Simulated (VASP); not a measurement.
# TbSe (Fm-3m) in VASP: further runs

One crystal, TbSe, is run at these levels: LDA; tasks: single point.

Program: VASP 6.6.1. These are calculated values, not measurements. Logs are shortened: lines on timing, memory, paths and dates and some standing lists are left out, and cuts for length are marked.

### Step 1. Starting point

Symmetry: Fm-3m, No. 225, cubic system. The conventional cell has a = 5.741 Å, b = 5.741 Å, c = 5.741 Å, α = 90.00°, β = 90.00°, γ = 90.00°. Around Tb (site symmetry m-3m) lie 6 Se at 2.87 Å. Around Se (site symmetry m-3m) lie 6 Tb at 2.87 Å.

### Step 2. Single point, LDA, collinear spin, ferromagnetic start

INCAR reads:

```
PREC     = Accurate       # precision mode
ENCUT    = 340            # plane-wave cutoff, eV
EDIFF    = 1E-6           # SCF threshold, eV
ISMEAR   = 0              # smearing method
SIGMA    = 0.05           # smearing width, eV
LREAL    = F              # projectors in reciprocal space
LASPH    = T              # aspherical terms in the spheres
NELM     = 100            # most SCF steps
ALGO     = Normal         # electronic algorithm
ISIF     = 2              # what is computed and relaxed
LWAVE    = F              # write WAVECAR
LCHARG   = F              # write CHGCAR
ISPIN    = 2              # spin polarisation
MAGMOM   = 6 0            # initial moments
LORBIT   = 11             # projections on sites
LMAXMIX  = 6              # l up to which the mixer works
GGA      = CA             # functional
ADDGRID  = F
```

KPOINTS reads:

```
Automatic mesh
0
Gamma
  6 6 6
```

POSCAR reads:

```
TbSe
1.0
    0.0000000000      2.8705000000      2.8705000000
    2.8705000000      0.0000000000      2.8705000000
    2.8705000000      2.8705000000      0.0000000000
Tb Se
1 1
Direct
    0.0000000000      0.0000000000      0.0000000000
    0.5000000000      0.5000000000      0.5000000000
```

Potentials or basis: VASP PAW PBE potentials, release 64 (Tb, Se).

Run with:

```sh
$ cat potpaw_PBE.64/Tb/POTCAR potpaw_PBE.64/Se/POTCAR > POTCAR
$ mpirun -np 1 vasp_std > vasp.out
```

OUTCAR:

```text
PREC = Accurate
   ENCUT = 340
   EDIFF = 1E-6
   ISMEAR = 0
   LREAL = F
   LASPH = T
   NELM = 100
   ISIF = 2
   ISPIN = 2
   LORBIT = 11
   GGA = CA

 Found     16 irreducible k-points:

 Following reciprocal coordinates:
            Coordinates               Weight
  0.000000  0.000000  0.000000      1.000000
  0.166667  0.000000  0.000000      8.000000
  0.333333  0.000000  0.000000      8.000000
  0.500000  0.000000  0.000000      4.000000
  0.166667  0.166667  0.000000      6.000000
  0.333333  0.166667  0.000000     24.000000
   k-points           NKPTS =     16   k-points in BZ     NKDIM =     16   number of bands    NBANDS=     19
   number of dos      NEDOS =    301   number of ions     NIONS =      2
   total plane-waves  NPLWV =  13824
   dimension x,y,z NGX =    24 NGY =   24 NGZ =   24
   dimension x,y,z NGXF=    48 NGYF=   48 NGZF=   48
   ions per type =               1   1
   NGX,Y,Z   is equivalent  to a cutoff of   9.83,  9.83,  9.83 a.u.
   NGXF,Y,Z  is equivalent  to a cutoff of  19.66, 19.66, 19.66 a.u.
 SYSTEM =  unknown system
   PREC   = accura    normal or accurate (medium, high low for compatibility)
   ISTART =      0    job   : 0-new  1-cont  2-samecut
   ICHARG =      2    charge: 1-file 2-atom 10-const
   ISPIN  =      2    spin polarized calculation?
   LNONCOLLINEAR =      F non collinear calculations
   LSORBIT =      F    spin-orbit coupling
   LASPH  =      T    aspherical Exc in radial PAW
   ENCUT  =  340.0 eV  24.99 Ry    5.00 a.u.   6.10  6.10  6.10*2*pi/ulx,y,z
   NELM   =    100;   NELMIN=  2; NELMDL= -5     # of ELM steps
   EDIFF  = 0.1E-05   stopping-criterion for ELM
[... 8 lines left out ...]
   TEBEG  =    0.0;   TEEND  =   0.0 temperature during run
   PSTRESS=    0.0 pullay stress
   NELECT =      25.0000    total number of electrons
   NUPDOWN=      -1.0000    fix difference up-down
   EMIN   =  10.00;   EMAX   =-10.00  energy-range for DOS
   EFERMI =   0.00;   METHOD = LEGACY
   ISMEAR =     0;   SIGMA  =   0.05  broadening in eV -4-tet -1-fermi 0-gaus
   EFERMI_NEDOS =   21; number of points for ismear=-14 and -15
   IALGO  =     38    algorithm
   IMIX   =      4    mixing-type and parameters
     AMIX     =   0.40;   BMIX     =  1.00
     AMIX_MAG =   1.60;   BMIX_MAG =  1.00
  volume/ion in A,a.u.               =      23.65       159.61
  Fermi-wavevector in a.u.,A,eV,Ry     =   1.323591  2.501225 23.835969  1.751894
  Thomas-Fermi vector in A             =   2.453188
   LORBIT       =     11    0 simple, 1 ext, 2 COOP (PROOUT), +10 PAW based schemes
   GGA     = CA    functional components
   LHFCALC =     F    Hartree Fock is set to
   AEXX    =    0.0000 exact exchange contribution
   IVDW    =     0    specifies the selected vdW correction
   LEPSILON=     F    determine dielectric tensor
   LRPA    =     F    only Hartree local field effects (RPA)
 spin polarized calculation
 Gauss-broadening in eV      SIGMA  =   0.05
  energy-cutoff  :      340.00
  volume of cell :       47.30
 maximum number of plane-waves:       692
   NGX = 13   NGY = 13   NGZ = 13

 number of electron      25.0000023 magnetization       5.5723641

 Free energy of the ion-electron system (eV)
  ---------------------------------------------------
  ext. energy  EPLUGINS =         0.00000000
  ---------------------------------------------------
  free energy    TOTEN  =       -17.79891375 eV

  energy without entropy =      -17.77810599  energy(sigma->0) =      -17.78850987

 E-fermi :   4.9563     XC(G=0): -10.8476

 val. band max:        4.9558922562   @ k =   0.5000   0.1667   0.0000
 cond. band min:       4.9616230754   @ k =  -0.3333   0.3333   0.0000
 fundamental gap:      0.0057308192
 Fermi energy:         4.9562612936

 spin component 1

 k-point     1 :       0.0000    0.0000    0.0000
  band No.  band energies     occupation
      1     -40.9185      1.00000
      2     -17.7363      1.00000
      3     -17.7363      1.00000
      4     -17.7363      1.00000
      5      -9.7274      1.00000
      6       0.7286      1.00000
[... 11 lines left out ...]
     18       5.2865      0.00000
     19       6.0841      0.00000

 k-point     2 :       0.1667    0.0000    0.0000
  band No.  band energies     occupation
      1     -40.9151      1.00000
      2     -17.8314      1.00000
      3     -17.7419      1.00000
      4     -17.7419      1.00000
      5      -9.4559      1.00000
      6       0.4112      1.00000
[... 80 lines left out ...]
 k-point     6 :       0.3333    0.1667    0.0000
  band No.  band energies     occupation
      1     -40.9082      1.00000
      2     -17.9472      1.00000
      3     -17.7798      1.00000
      4     -17.7764      1.00000
      5      -9.0500      1.00000
      6      -0.4345      1.00000
[... 11 lines left out ...]
     18       7.3589      0.00000
     19       8.2397      0.00000

 [... further k-points ...]

 spin component 2

 k-point     1 :       0.0000    0.0000    0.0000
  band No.  band energies     occupation
      1     -38.6569      1.00000
      2     -16.0908      1.00000
      3     -16.0908      1.00000
      4     -16.0908      1.00000
      5      -9.7049      1.00000
      6       2.2056      1.00000
[... 11 lines left out ...]
     18       5.6337      0.00000
     19       6.2158      0.00000

 k-point     2 :       0.1667    0.0000    0.0000
  band No.  band energies     occupation
      1     -38.6524      1.00000
      2     -16.2233      1.00000
      3     -16.0973      1.00000
      4     -16.0973      1.00000
      5      -9.4007      1.00000
      6       0.9815      1.00000
[... 80 lines left out ...]
 k-point     6 :       0.3333    0.1667    0.0000
  band No.  band energies     occupation
      1     -38.6436      1.00000
      2     -16.3780      1.00000
      3     -16.1451      1.00000
      4     -16.1407      1.00000
      5      -8.9702      1.00000
      6      -0.2912      1.00000
[... 11 lines left out ...]
     18       7.8788      0.00000
     19       8.7681      0.00000

 [... further k-points ...]
[... 5 lines left out ...]
  --------------------------------------------------------------------------------------
  -------------------------------------------------------------------------------------
  Total       -0.9459442     -0.9459442     -0.9459442      0.0000000      0.0000000     -0.0000000
  in kB      -32.0385931    -32.0385931    -32.0385931      0.0000000      0.0000000     -0.0000000
  external PRESSURE =     -32.0385931 kB  Pullay stress =       0.0000000 kB

 VOLUME and BASIS-vectors are now :
 -----------------------------------------------------------------------------
  energy-cutoff  :      340.00
  volume of cell :       47.30
      direct lattice vectors                 reciprocal lattice vectors
     0.000000000  2.870500000  2.870500000    -0.174185682  0.174185682  0.174185682
     2.870500000  0.000000000  2.870500000     0.174185682 -0.174185682  0.174185682
     2.870500000  2.870500000  0.000000000     0.174185682  0.174185682 -0.174185682

 POSITION                                       TOTAL-FORCE (eV/Angst)
 -----------------------------------------------------------------------------------
      0.00000      0.00000      0.00000        -0.000000     -0.000000     -0.000000
      2.87050      2.87050      2.87050         0.000000      0.000000      0.000000
 -----------------------------------------------------------------------------------
    total drift:                                0.000000     -0.000000     -0.000000

  FREE ENERGIE OF THE ION-ELECTRON SYSTEM (eV)
  ---------------------------------------------------
  free  energy   TOTEN  =       -17.7989137468 eV

  energy  without entropy=      -17.7781059901  energy(sigma->0) =      -17.78850987

 total charge

# of ion       s       p       d       f       tot
--------------------------------------------------
    1        2.019   5.605   0.488   8.239  16.351
    2        1.438   2.470   0.040   0.000   3.948
--------------------------------------------------
tot          3.457   8.075   0.528   8.239  20.299

 magnetization (x)

# of ion       s       p       d       f       tot
--------------------------------------------------
    1       -0.004  -0.044   0.028   5.550   5.531
    2       -0.002  -0.013  -0.004   0.000  -0.019
--------------------------------------------------
tot         -0.005  -0.057   0.025   5.550   5.513
```

OSZICAR:

```text
N       E                     dE             d eps       ncg     rms          rms(c)
DAV:   1     0.122242484257E+03    0.12224E+03   -0.75404E+03  1507   0.310E+03
DAV:   2     0.112471540773E+01   -0.12112E+03   -0.11151E+03  1480   0.277E+02
[... 19 lines left out ...]
DAV:  22    -0.177989223281E+02    0.85765E-06   -0.61498E-05  1791   0.974E-02    0.125E-01
DAV:  23    -0.177989179421E+02    0.43860E-05   -0.80137E-06  1485   0.332E-02    0.480E-02
DAV:  24    -0.177989044918E+02    0.13450E-04   -0.34034E-05   829   0.962E-02    0.407E-02
DAV:  25    -0.177989080929E+02   -0.36011E-05   -0.28694E-06   912   0.403E-02    0.306E-02
DAV:  26    -0.177989144046E+02   -0.63117E-05   -0.23229E-06   796   0.240E-02    0.204E-02
DAV:  27    -0.177989137468E+02    0.65774E-06   -0.37055E-07   794   0.627E-03
   1 F= -.17798914E+02 E0= -.17788510E+02  d E =-.208078E-01  mag=     5.5723
```

Wall time 12 s (1 thread of Intel Xeon 6975P-C (Granite Rapids), shared host); peak memory 0.15 GiB.

These settings aren't checked as converged: the numbers below hold their error.

What came out:

- Free energy: -17.7989 eV
- Band gap on the k mesh: none (metal or under the smearing width)
- Net moment: 5.57 μB per cell
- Site moments: Tb +5.53; Se -0.02 μB
- Valence electrons inside the program's atomic spheres: Tb 16.35; Se 3.95

Caveat: the cutoff is under 1.25 times the usual one of these potentials, so pressure, stress and relaxed cells hold a basis-set (Pulay) error; the magnetic or orbital state may not be the lowest; the PAW data sets were made with another functional, which shifts forces and pressure a little; spin-orbit coupling is left out, which moves the levels of the heavy elements; without U or exact exchange the f levels are misplaced, which can shift volumes.

### Step 3. Single point, LDA, collinear spin, ferromagnetic start

Changes to INCAR since step 2:

```diff
@@ -1,3 +1,3 @@
 PREC     = Accurate       # precision mode
-ENCUT    = 340            # plane-wave cutoff, eV
+ENCUT    = 400            # plane-wave cutoff, eV
 EDIFF    = 1E-6           # SCF threshold, eV
```

KPOINTS is that of step 2.

POSCAR is that of step 2.

Potentials or basis: VASP PAW PBE potentials, release 64 (Tb, Se).

Run with:

```sh
$ cat potpaw_PBE.64/Tb/POTCAR potpaw_PBE.64/Se/POTCAR > POTCAR
$ mpirun -np 1 vasp_std > vasp.out
```

It took 26 s on 1 thread of Intel Xeon 6975P-C (Granite Rapids), shared host; peak memory 0.17 GiB.

The run converged, but some of its settings lie outside the range that counts as converged, so its numbers aren't taken as properties of the crystal.

Results:

| Property | Result |
| --- | --- |
| Free energy | -17.8243 eV |
| Pressure | -3.5 GPa |
| Band gap on the k mesh | none (metal or under the smearing width) |
| Net moment | 5.58 μB per cell |
| Site moments | Tb +5.54; Se -0.02 μB |
| Valence electrons inside the program's atomic spheres | Tb 16.36; Se 3.95 |

Caveat: the cutoff is under 1.25 times the usual one of these potentials, so pressure, stress and relaxed cells hold a basis-set (Pulay) error; the magnetic or orbital state may not be the lowest; the PAW data sets were made with another functional, which shifts forces and pressure a little; spin-orbit coupling is left out, which moves the levels of the heavy elements; without U or exact exchange the f levels are misplaced, which can shift volumes.

(Part 1 of 3 ends here.)
